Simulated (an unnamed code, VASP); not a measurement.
# CdBrCl in two plane-wave programs, part 2 of 2

One calculation is typed for both programs; each brings its own data sets. How far apart do they land? Of the first pair: The structure shown is the start of the unnamed-code relaxation below; VASP solves that cell, so the two are compared at the walk's first step.

VASP 6.6.1 and the unnamed code.

So far: The structure; the unnamed code: relaxation, revPBE; VASP: single point, revPBE, start cell, pair 1.

## 3. VASP: single point, revPBE, start cell, pair 1 (continued)

Level of this step: revPBE; plane waves and PAW (Cd, Br, Cl) (VASP).

Numbers of over 12 decimals in the logs are rounded to 6 here.

Parts of OUTCAR (step 3):

```text
ion  position               nearest neighbor table
   1  0.667  0.667  0.321-   2 2.64   2 2.64   3 2.64   2 2.64   3 2.64   3 2.64
   2  0.333  0.333  0.271-   1 2.64   1 2.64   1 2.64
   3  0.000  0.000  0.371-   1 2.64   1 2.64   1 2.64

  LATTYP: Found a hexagonal cell.
 ALAT       =     3.7833592451
 C/A-ratio  =     7.8662334375

 Subroutine GETGRP returns: Found  6 space group operations
 (whereof  6 operations were pure point group operations)

The static configuration has the point symmetry C_3v.

 Found      8 irreducible k-points:

   k-points           NKPTS =      8   k-points in BZ     NKDIM =      8   number of bands    NBANDS=     19

   dimension x,y,z NGX =    28 NGY =   28 NGZ =  196
   dimension x,y,z NGXF=    56 NGYF=   56 NGZF=  392

   ENCUT  =  400.0 eV  29.40 Ry    5.42 a.u.   6.17  6.17 48.53*2*pi/ulx,y,z

   NELECT =      26.0000    total number of electrons

 k-points in reciprocal lattice and weights: Automatic mesh
   0.00000000  0.00000000  0.00000000       0.020
   0.14285714 -0.00000000  0.00000000       0.122
   0.28571429  0.00000000  0.00000000       0.122
   0.42857143 -0.00000000  0.00000000       0.122
   0.28571429  0.14285714  0.00000000       0.122
   0.42857143  0.14285714  0.00000000       0.245
  -0.42857143  0.14285714  0.00000000       0.122
  -0.42857143  0.28571429  0.00000000       0.122

 dipolmoment           0.000000      0.000000      0.053530 electrons x Angstroem

 average (electrostatic) potential at core
       1 -45.5531       2 -69.9753       3 -99.4926

 E-fermi :  -3.6947

 k-point     1 :       0.0000    0.0000    0.0000
  band No.  band energies     occupation
    ...
      9      -6.7155      2.00000
     10      -6.3688      2.00000
     11      -6.3688      2.00000
     12      -5.6860      2.00000
     13      -5.6860      2.00000
     14      -1.7034      0.00000
     15       0.2564      0.00000
     16       0.8877      0.00000
     17       1.4216      0.00000
     18       1.6642      0.00000
    ...

 k-point     2 :       0.1429   -0.0000    0.0000
  band No.  band energies     occupation
    ...
      9      -6.9177      2.00000
     10      -6.6110      2.00000
     11      -6.5370      2.00000
     12      -6.2524      2.00000
     13      -5.7472      2.00000
     14      -1.1289      0.00000
     15       0.8846      0.00000
     16       1.1815      0.00000
     17       1.6956      0.00000
     18       1.8272      0.00000
    ...

 k-point     3 :       0.2857    0.0000    0.0000
  band No.  band energies     occupation
    ...
      9      -7.9202      2.00000
     10      -7.0962      2.00000
     11      -6.9384      2.00000
     12      -6.3015      2.00000
     13      -5.8331      2.00000
     14      -0.7193      0.00000
     15       0.9442      0.00000
     16       1.8984      0.00000
     17       2.5202      0.00000
     18       2.6017      0.00000
    ...

  Total        4.2506049      4.2506049      2.7719243      0.0000006      0.0000000      0.0000000
  in kB       18.4599777     18.4599776     12.0382069      0.0000028      0.0000000      0.0000000
  external PRESSURE =      16.3193874 kB  Pullay stress =       0.0000000 kB

  energy-cutoff  :      400.00
  volume of cell :      368.92
      direct lattice vectors                 reciprocal lattice vectors
     3.783359000  0.000000000  0.000000000     0.264315387 -0.152602601  0.000000000
     1.891680000  3.276485000  0.000000000     0.000000000  0.305205121  0.000000000
     0.000000000  0.000000000 29.760787000     0.000000000  0.000000000  0.033601262

 POSITION                                       TOTAL-FORCE (eV/Angst)
 -----------------------------------------------------------------------------------
      3.78336      2.18432      9.55583        -0.000000     -0.000000      1.027989
      1.89168      1.09216      8.06564         0.000000      0.000000     -1.501743
      0.00000      0.00000     11.04603        -0.000000     -0.000000      0.473754
 -----------------------------------------------------------------------------------
    total drift:                               -0.000099     -0.000401      0.000661

  FREE ENERGIE OF THE ION-ELECTRON SYSTEM (eV)
  ---------------------------------------------------
  free  energy   TOTEN  =        -6.1351898118 eV

  energy  without entropy=       -6.1351898118  energy(sigma->0) =       -6.13518981

 vacuum level on the upper side and lower side of the slab         1.954         1.173

 total charge
# of ion       s       p       d       tot
------------------------------------------
    1        0.354   0.278   9.623  10.256
    2        1.619   3.291   0.021   4.931
    3        1.608   3.529   0.000   5.137
--------------------------------------------------
tot          3.581   7.099   9.645  20.324

[... 3 further parts left out ...]
```

The gap is read on the k-mesh alone, so it is an upper bound where the band edges lie off the mesh.

## 4. Differences

Known differences besides the potentials themselves: the unnamed code cuts the interaction across the vacuum, VASP repeats the sheet with a dipole correction (LDIPOL); the data sets hold 34 valence electrons in the unnamed code (on its default PAW (the set named soft_2) files) and 26 in VASP; the cutoff is 420 eV in the unnamed code and 400 eV in VASP; the unnamed code makes its cores anew for this functional, VASP keeps those of its PBE data sets. Total energies have different zeros and are not compared.

Forces (eV/Å; atoms numbered as in POSCAR):

```tsv
atom	unnamed code x, y, z	VASP x, y, z
Cd1	0.000, 0.000, 1.008	0.000, 0.000, 1.028
Br2	0.000, 0.000, -1.439	0.000, 0.000, -1.502
Cl3	0.000, 0.000, 0.431	0.000, 0.000, 0.474
```

The forces differ by 26 meV/Å r.m.s., which is 4.2 % of the r.m.s. force of 0.627 eV/Å (both taken over all components). Where the cell holds vacuum, a pressure given here is an average over it and none of the material.

## 5. What the set-up changes

Further runs change the set-up of one program: the unnamed code's method, potentials or start, or VASP's data sets, cutoff or form of LDA. The table gives that difference for each run.

```tsv
run	r.m.s. force difference (meV/Å)
as above	26
VASP with the data sets Cd_sv_GW, Br and Cl and a cutoff of 480 eV	2.9
```

## 6. The unnamed code: relaxation, revPBE

This run makes the geometry at which the two programs are then compared.

The structure compared here is the end of the unnamed-code relaxation.

This is the run of step 2 again, met here at its other cell.

## 7. VASP: single point, revPBE, relaxed cell, pair 2

The same cell, functional, mesh and smearing now go to VASP, with its own data sets.

File INCAR:

```
SYSTEM = CdBrCl
PREC = Accurate
ENCUT = 400
EDIFF = 1E-06
NELM = 120
ISMEAR = -1
SIGMA = 0.05
LREAL = .FALSE.
ALGO = Normal
GGA = RE
NBANDS = 19
LORBIT = 11
LWAVE = .FALSE.
LCHARG = .FALSE.
ISIF = 2
LDIPOL = .TRUE.
IDIPOL = 3
DIPOL = 0.5 0.5 0.321
LVHAR = .TRUE.
LASPH = .TRUE.
GGA_COMPAT = .FALSE.
EFERMI = MIDGAP
NELMDL = -8
```

File POSCAR:

```
CdBrCl
1.0
    4.0467492961      0.0000000000      0.0000000000
    2.0233746480      3.5045876932      0.0000000000
    0.0000000000      0.0000000000     29.7607866436
Cd Br Cl
1 1 1
Direct
    0.6666666667      0.6666666667      0.3232300058
    0.3333333333      0.3333333333      0.2695925688
    0.0000000000      0.0000000000      0.3704416142
```

File KPOINTS:

```
Automatic mesh
0
Gamma
7 7 1
0 0 0
```

Potentials, in the order of the species: Cd, Br and Cl (PBE family, release 64).

Run with:

```console
mpirun -np 1 vasp_std
```

Log:

```text
[banner, memory and clock lines left out]
running    1 mpi-ranks, on    1 nodes
[...]
[... a notice as in an earlier step ...]

 LDA part: xc-table for (Slater+PW92), standard interpolation
 POSCAR, INCAR and KPOINTS ok, starting setup
[...]
entering main loop
       N       E                     dE             d eps       ncg     rms          rms(c)
DAV:   1     0.221582173497E+03    0.22158E+03   -0.74303E+03   304   0.787E+02
DAV:   2     0.246002239309E+02   -0.19698E+03   -0.18852E+03   436   0.194E+02
DAV:   3    -0.627853400419E+01   -0.30879E+02   -0.30760E+02   343   0.931E+01
DAV:   4    -0.710620752731E+01   -0.82767E+00   -0.82732E+00   388   0.163E+01
[...]
DAV:  22    -0.647538313808E+01   -0.48871E-05   -0.20626E-07   323   0.186E-03    0.624E-04
DAV:  23    -0.647538455045E+01   -0.14124E-05   -0.12091E-07   332   0.135E-03    0.444E-04
DAV:  24    -0.647538539889E+01   -0.84844E-06   -0.38974E-08   329   0.846E-04
   1 F= -.64753854E+01 E0= -.64753854E+01  d E =-.156564E-14
```

Parts of OUTCAR (step 7):

```text
  Total       -0.0301974     -0.0301974     -0.0589682      0.0000000      0.0000000     -0.0000000
  in kB       -0.1146285     -0.1146285     -0.2238415      0.0000000      0.0000000     -0.0000000
  external PRESSURE =      -0.1510328 kB  Pullay stress =       0.0000000 kB

 POSITION                                       TOTAL-FORCE (eV/Angst)
 -----------------------------------------------------------------------------------
      4.04675      2.33639      9.61958        -0.000000      0.000000      0.007239
      2.02337      1.16820      8.02329         0.000000     -0.000000     -0.040252
      0.00000      0.00000     11.02463        -0.000000     -0.000000      0.033013
 -----------------------------------------------------------------------------------
    total drift:                                0.000000      0.000000      0.000217

  FREE ENERGIE OF THE ION-ELECTRON SYSTEM (eV)
  ---------------------------------------------------
  free  energy   TOTEN  =        -6.4753853989 eV

  energy  without entropy=       -6.4753853989  energy(sigma->0) =       -6.47538540

[... 1 part as in an earlier step ...]

[... 2 further parts left out ...]
[key lines of the parts left out:]
E-fermi :  -4.3715
```

## 8. Side by side

What differs besides the data sets and the points named for the pairs above, as far as they apply: the data sets hold 34 valence electrons in the unnamed code (on its default PAW (the set named soft_2) files) and 26 in VASP. Total energies have different zeros and are not compared.

The two programs side by side:

```tsv
quantity	unnamed code	VASP	difference
gap on the k mesh (eV)	3.328	3.319	+0.009
```

The largest component of a force difference here is 29 meV/Å. A gap on the mesh is an upper bound, since the band edges may lie between its points. Where the cell holds vacuum, a pressure given here is an average over it and none of the material.

## 9. Results

| Quantity | Value |
| --- | --- |
| r.m.s. force difference (single point, revPBE, start cell, pair 1) | 4.2 % of the r.m.s. force |
| r.m.s. force difference (single point, revPBE, relaxed cell, pair 2) | 13 meV/Å |

In words: The r.m.s. force difference is 4.2 % of the r.m.s. force (single point, revPBE, start cell, pair 1), beyond the 3 % picked in this series as the mark of a large difference. The data sets hold unlike numbers of valence electrons (34 in the unnamed code and 26 in VASP), so part of the differences may come from the potentials. Single point, revPBE, start cell, pair 1, VASP with the data sets Cd_sv_GW, Br and Cl and a cutoff of 480 eV: r.m.s. force difference goes from 26 to 2.9 meV/Å. What causes the difference of the single point, revPBE, relaxed cell, pair 2 pair stays open here. Such differences can come from data sets, numerical settings and the points named under the comparisons, not from the functional's error against experiment.

[Lines on the potential files, build, host, timing and source positions are cut from VASP's logs without a mark.]

[Logs are printed without paths, hosts, clocks, repeated set-up lines and the standing remarks that a program may print on its own settings, such as how far it seeks lower states.]

[Hosts, paths, dates, database ids (printed as entryN), source tags and the programs' standing remarks are cut or masked in the printed files.]

[VASP runs that did not converge can be left out without a line of their own.]
